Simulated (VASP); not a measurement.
# InAs (F-43m) in VASP: single point with PBE0

Aim: the single point of InAs with PBE0.

Program: VASP 6.6.1. These are calculated values, not measurements. Logs are shortened: lines on timing, memory, paths and dates and some standing lists are left out, and cuts for length are marked.

## Step 1: The cell of the first run

Symmetry: F-43m, No. 216, cubic system. The conventional cell has a = 6.036 Å, b = 6.036 Å, c = 6.036 Å, α = 90.00°, β = 90.00°, γ = 90.00°. In (site symmetry -43m) has 4 As at 2.61 Å within 3.4 Å. As (site symmetry -43m) has 4 In at 2.61 Å within 3.4 Å.

## Step 2: Single point, PBE0

File POSCAR:

```
InAs
1.0
    0.0000000000      3.0180000000      3.0180000000
    3.0180000000      0.0000000000      3.0180000000
    3.0180000000      3.0180000000      0.0000000000
In As
1 1
Direct
    0.0000000000      0.0000000000      0.0000000000
    0.2500000000      0.2500000000      0.2500000000
```

File INCAR.step1:

```
PREC = Accurate
ENCUT = 520
EDIFF = 1E-5
ISMEAR = 0
SIGMA = 0.01
LREAL = F
LASPH = T
NELM = 100
ALGO = Normal
ISIF = 2
LWAVE = T
NBANDS = 16
GGA = PE
KPAR = 4
```

File INCAR.step2:

```
PREC = Accurate
ENCUT = 520
EDIFF = 1E-6
ISMEAR = 0
SIGMA = 0.01
LREAL = F
LASPH = T
NELM = 100
ALGO = Normal
ISIF = 2
LWAVE = F
LCHARG = T
GGA = PE
LHFCALC = T
AEXX = 0.25
PRECFOCK = Normal
LVHAR = T
NBANDS = 16
ISTART = 1
KPAR = 4
```

File KPOINTS:

```
Automatic mesh
0
Gamma
  8 8 8
```

Potentials or basis: VASP PAW PBE potentials, release 64 (In_d, As).

Command:

```sh
cat potpaw_PBE.64/In_d/POTCAR potpaw_PBE.64/As/POTCAR > POTCAR
cp INCAR.step1 INCAR
mpirun -np 4 vasp_std > vasp.out
cp INCAR.step2 INCAR
mpirun -np 4 vasp_std > vasp.out
```

OUTCAR:

```text
PREC = Accurate
   ENCUT = 520
   EDIFF = 1E-6
   ISMEAR = 0
   LREAL = F
   LASPH = T
   NELM = 100
   ISIF = 2
   GGA = PE
   LHFCALC = T
   AEXX = 0.25
   PRECFOCK = Normal
   ISTART = 1

 ion  position               nearest neighbor table
   1  0.000  0.000  0.000-   2 2.61   2 2.61   2 2.61   2 2.61
   2  0.250  0.250  0.250-   1 2.61   1 2.61   1 2.61   1 2.61

  LATTYP: Found a face centered cubic cell.
 ALAT       =     6.0360000000

  Lattice vectors:

 A1 = (   0.0000000000,   3.0180000000,   3.0180000000)
 A2 = (   3.0180000000,   0.0000000000,   3.0180000000)
 A3 = (   3.0180000000,   3.0180000000,   0.0000000000)

Analysis of symmetry for initial positions (statically):
=====================================================================
 Subroutine PRICEL returns:
 Original cell was already a primitive cell.

 Routine SETGRP: Setting up the symmetry group for a
 face centered cubic supercell.

 Subroutine GETGRP returns: Found 24 space group operations
 (whereof 24 operations were pure point group operations)
 out of a pool of 48 trial point group operations.

The static configuration has the point symmetry T_d .

Analysis of symmetry for dynamics (positions and initial velocities):
=====================================================================
 Subroutine PRICEL returns:
 Original cell was already a primitive cell.

 Routine SETGRP: Setting up the symmetry group for a
 face centered cubic supercell.

 Subroutine GETGRP returns: Found 24 space group operations
 (whereof 24 operations were pure point group operations)
 out of a pool of 48 trial point group operations.

The dynamic configuration has the point symmetry T_d .

 Subroutine INISYM returns: Found 24 space group operations
 (whereof 24 operations are pure point group operations),
 and found     1 'primitive' translations

----------------------------------------------------------------------------------------

                                     Primitive cell

  volume of cell :      54.9778

  direct lattice vectors                    reciprocal lattice vectors
     0.000000000  3.018000000  3.018000000    -0.165672631  0.165672631  0.165672631
     3.018000000  0.000000000  3.018000000     0.165672631 -0.165672631  0.165672631
     3.018000000  3.018000000  0.000000000     0.165672631  0.165672631 -0.165672631

  length of vectors
     4.268096531  4.268096531  4.268096531     0.286953414  0.286953414  0.286953414

  position of ions in fractional coordinates (direct lattice)
     0.000000000  0.000000000  0.000000000
     0.250000000  0.250000000  0.250000000

  ion indices of the primitive-cell ions
   primitive index   ion index
                 1           1
                 2           2

----------------------------------------------------------------------------------------

 KPOINTS: Automatic mesh

Automatic generation of k-mesh.
 Grid dimensions read from file:
 generate k-points for:    8    8    8

 Generating k-lattice:

  Cartesian coordinates                     Fractional coordinates (reciprocal lattice)
    -0.020709079  0.020709079  0.020709079     0.125000000  0.000000000  0.000000000
     0.020709079 -0.020709079  0.020709079     0.000000000  0.125000000  0.000000000
     0.020709079  0.020709079 -0.020709079     0.000000000  0.000000000  0.125000000

  Length of vectors
     0.035869177  0.035869177  0.035869177

  Shift w.r.t. Gamma in fractional coordinates (k-lattice)
     0.000000000  0.000000000  0.000000000

 Subroutine IBZKPT returns following result:
 ===========================================

 Found     29 irreducible k-points:

 Following reciprocal coordinates:
            Coordinates               Weight
  0.000000  0.000000  0.000000      1.000000
  0.125000  0.000000  0.000000      8.000000
  0.250000  0.000000  0.000000      8.000000
  0.375000  0.000000  0.000000      8.000000
  0.500000  0.000000  0.000000      4.000000
  0.125000  0.125000  0.000000      6.000000
[... 16 lines left out ...]
  0.500000  0.250000  0.125000     48.000000
 -0.375000  0.250000  0.125000     24.000000
 [... further k-points ...]
   k-points           NKPTS =     29   k-points in BZ     NKDIM =    512   number of bands    NBANDS=     16
   number of dos      NEDOS =    301   number of ions     NIONS =      2
   total plane-waves  NPLWV =  32768
   dimension x,y,z NGX =    32 NGY =   32 NGZ =   32
   dimension x,y,z NGXF=    64 NGYF=   64 NGZF=   64
   ions per type =               1   1
   NGX,Y,Z   is equivalent  to a cutoff of  12.46, 12.46, 12.46 a.u.
   NGXF,Y,Z  is equivalent  to a cutoff of  24.93, 24.93, 24.93 a.u.
 SYSTEM =  unknown system
   PREC   = accura    normal or accurate (medium, high low for compatibility)
   ISTART =      1    job   : 0-new  1-cont  2-samecut
   ICHARG =      0    charge: 1-file 2-atom 10-const
   ISPIN  =      1    spin polarized calculation?
   LNONCOLLINEAR =      F non collinear calculations
   LSORBIT =      F    spin-orbit coupling
   LASPH  =      T    aspherical Exc in radial PAW
   ENCUT  =  520.0 eV  38.22 Ry    6.18 a.u.   7.94  7.94  7.94*2*pi/ulx,y,z
   NELM   =    100;   NELMIN=  2; NELMDL=  0     # of ELM steps
   EDIFF  = 0.1E-05   stopping-criterion for ELM
   LREAL  =      F    real-space projection
   EDIFFG = 0.1E-04   stopping-criterion for IOM
   NSW    =      0    number of steps for IOM
   IBRION =     -1    ionic relax: 0-MD 1-quasi-New 2-CG
   NFREE  =      0    steps in history (QN), initial steepest desc. (CG)
   ISIF   =      2    stress and relaxation
   ISYM   =      3    0-nonsym 1-usesym 2-fastsym
   POTIM  = 0.5000    time-step for ionic-motion
   TEBEG  =    0.0;   TEEND  =   0.0 temperature during run
   PSTRESS=    0.0 pullay stress
   NELECT =      18.0000    total number of electrons
   NUPDOWN=      -1.0000    fix difference up-down
   EMIN   =  10.00;   EMAX   =-10.00  energy-range for DOS
   EFERMI =   0.00;   METHOD = LEGACY
   ISMEAR =     0;   SIGMA  =   0.01  broadening in eV -4-tet -1-fermi 0-gaus
   EFERMI_NEDOS =   21; number of points for ismear=-14 and -15
   IALGO  =     38    algorithm
   IMIX   =      1    mixing-type and parameters
     AMIX     =   0.40;   BMIX     =  1.00
     AMIX_MAG =   1.60;   BMIX_MAG =  1.00
  volume/ion in A,a.u.               =      27.49       185.50
  Fermi-wavevector in a.u.,A,eV,Ry     =   1.128331  2.132236 17.321990  1.273130
  Thomas-Fermi vector in A             =   2.265020
   LORBIT       =      0    0 simple, 1 ext, 2 COOP (PROOUT), +10 PAW based schemes
   GGA     = PE    functional components
   LHFCALC =     T    Hartree Fock is set to
   PRECFOCK=normal    Normal, Fast or Accurate (Low or Medium for compatibility)
   ENCUT4O =  -1.0   cutoff for four orbital integrals eV
   NKREDX  =     1    reduce k-point grid by
   NKREDY  =     1    reduce k-point grid by
   NKREDZ  =     1    reduce k-point grid by
   AEXX    =    0.2500 exact exchange contribution
   HFSCREEN=    0.0000 screening length (either q_TF or 0.3 A-1)
   HFSCREENC=   0.0000 screening length for correlation (either q_TF or 0.3 A-1)
   ENCUTFOCK=  -1.0 apply spherical cutoff to Coloumb kernel
   IVDW    =     0    specifies the selected vdW correction
   LEPSILON=     F    determine dielectric tensor
   LRPA    =     F    only Hartree local field effects (RPA)
 non-spin polarized calculation
 Gauss-broadening in eV      SIGMA  =   0.01
  energy-cutoff  :      520.00
  volume of cell :       54.98
 maximum number of plane-waves:      1494
  NGX = 24; NGY = 24; NGZ = 24

 number of electron      17.9999991 magnetization

 Free energy of the ion-electron system (eV)
  ---------------------------------------------------
  ext. energy  EPLUGINS =         0.00000000
  ---------------------------------------------------
  free energy    TOTEN  =       -10.09418954 eV

  energy without entropy =      -10.09418954  energy(sigma->0) =      -10.09418954

 E-fermi :   3.9306     XC(G=0):  -7.2224

 val. band max:        3.8412001277   @ k =   0.0000   0.0000   0.0000
 cond. band min:       4.9458148954   @ k =   0.0000   0.0000   0.0000
 fundamental gap:      1.1046147676
 Fermi energy:         3.9306258588

 k-point     1 :       0.0000    0.0000    0.0000
  band No.  band energies     occupation
      1     -12.4024      2.00000
      2     -12.4024      2.00000
      3     -12.4024      2.00000
      4     -12.2659      2.00000
      5     -12.2659      2.00000
      6      -9.3597      2.00000
[... 8 lines left out ...]
     15      15.1604      0.00000
     16      15.1604      0.00000

 k-point     2 :       0.1250    0.0000    0.0000
  band No.  band energies     occupation
      1     -12.4209      2.00000
      2     -12.3964      2.00000
      3     -12.3964      2.00000
      4     -12.2661      2.00000
      5     -12.2661      2.00000
      6      -9.1824      2.00000
[... 8 lines left out ...]
     15      14.2089      0.00000
     16      14.2089      0.00000

 k-point     3 :       0.2500    0.0000    0.0000
  band No.  band energies     occupation
      1     -12.4633      2.00000
      2     -12.3834      2.00000
      3     -12.3834      2.00000
      4     -12.2651      2.00000
      5     -12.2651      2.00000
      6      -8.6937      2.00000
[... 8 lines left out ...]
     15      13.9656      0.00000
     16      13.9656      0.00000

 k-point     4 :       0.3750    0.0000    0.0000
  band No.  band energies     occupation
      1     -12.5030      2.00000
      2     -12.3729      2.00000
      3     -12.3729      2.00000
      4     -12.2614      2.00000
      5     -12.2614      2.00000
      6      -8.0636      2.00000
[... 8 lines left out ...]
     15      15.0157      0.00000
     16      15.0157      0.00000

 k-point     5 :       0.5000    0.0000    0.0000
  band No.  band energies     occupation
      1     -12.5187      2.00000
      2     -12.3694      2.00000
      3     -12.3694      2.00000
      4     -12.2589      2.00000
      5     -12.2589      2.00000
      6      -7.7251      2.00000
[... 8 lines left out ...]
     15      16.3848      0.00000
     16      16.3848      0.00000

 k-point     6 :       0.1250    0.1250    0.0000
  band No.  band energies     occupation
      1     -12.4333      2.00000
      2     -12.3906      2.00000
      3     -12.3906      2.00000
      4     -12.2705      2.00000
      5     -12.2628      2.00000
      6      -9.1237      2.00000
[... 8 lines left out ...]
     15      14.2642      0.00000
     16      15.3419      0.00000
[... 267 lines left out ...]
 k-point    21 :       0.5000    0.5000    0.0000
  band No.  band energies     occupation
      1     -12.5793      2.00000
      2     -12.3186      2.00000
      3     -12.3186      2.00000
      4     -12.3054      2.00000
      5     -12.2442      2.00000
      6      -7.1136      2.00000
[... 8 lines left out ...]
     15      17.1098      0.00000
     16      17.8166      0.00000

 k-point    22 :       0.3750    0.2500    0.1250
  band No.  band energies     occupation
      1     -12.5004      2.00000
      2     -12.3674      2.00000
      3     -12.3626      2.00000
      4     -12.2781      2.00000
      5     -12.2570      2.00000
      6      -8.2910      2.00000
[... 8 lines left out ...]
     15      15.6959      0.00000
     16      16.4131      0.00000

 k-point    23 :       0.5000    0.2500    0.1250
  band No.  band energies     occupation
      1     -12.5260      2.00000
      2     -12.3613      2.00000
      3     -12.3513      2.00000
      4     -12.2759      2.00000
      5     -12.2573      2.00000
      6      -7.7236      2.00000
[... 8 lines left out ...]
     15      15.9002      0.00000
     16      16.6610      0.00000

 k-point    24 :      -0.3750    0.2500    0.1250
  band No.  band energies     occupation
      1     -12.5357      2.00000
      2     -12.3600      2.00000
      3     -12.3471      2.00000
      4     -12.2719      2.00000
      5     -12.2594      2.00000
      6      -7.4263      2.00000
[... 8 lines left out ...]
     15      15.8910      0.00000
     16      16.7641      0.00000

 [... further k-points ...]

------------------------ aborting loop because EDIFF is reached ----------------------------------------

  FORCE on cell =-STRESS in cart. coord.  units (eV):
  Direction    XX          YY          ZZ          XY          YZ          ZX
  --------------------------------------------------------------------------------------
  -------------------------------------------------------------------------------------
  Total        0.6270222      0.6270222      0.6270222     -0.0000000      0.0000000     -0.0000000
  in kB       18.2728297     18.2728297     18.2728297     -0.0000000      0.0000000     -0.0000000
  external PRESSURE =      18.2728297 kB  Pullay stress =       0.0000000 kB

 VOLUME and BASIS-vectors are now :
 -----------------------------------------------------------------------------
  energy-cutoff  :      520.00
  volume of cell :       54.98
      direct lattice vectors                 reciprocal lattice vectors
     0.000000000  3.018000000  3.018000000    -0.165672631  0.165672631  0.165672631
     3.018000000  0.000000000  3.018000000     0.165672631 -0.165672631  0.165672631
     3.018000000  3.018000000  0.000000000     0.165672631  0.165672631 -0.165672631

 POSITION                                       TOTAL-FORCE (eV/Angst)
 -----------------------------------------------------------------------------------
      0.00000      0.00000      0.00000         0.000000      0.000000      0.000000
      1.50900      1.50900      1.50900        -0.000000     -0.000000     -0.000000
 -----------------------------------------------------------------------------------
    total drift:                                0.000017      0.000015      0.000011

  FREE ENERGIE OF THE ION-ELECTRON SYSTEM (eV)
  ---------------------------------------------------
  free  energy   TOTEN  =       -10.0941895378 eV

  energy  without entropy=      -10.0941895378  energy(sigma->0) =      -10.09418954
```

Run time: 46 min. Hardware: 4 MPI ranks of Intel Xeon Platinum 8259CL at 2.50GHz (Skylake/Cascade Lake), shared host; peak memory 0.24 GiB.

What came out:

| Property | Result |
| --- | --- |
| Free energy | -10.0942 eV |
| Pressure | 1.8 GPa |
| Band gap on the k mesh | 1.10 eV |

Caveat: the PAW data sets were made with another functional, which shifts forces and pressure a little; spin-orbit coupling is left out, which moves the levels of the heavy elements.
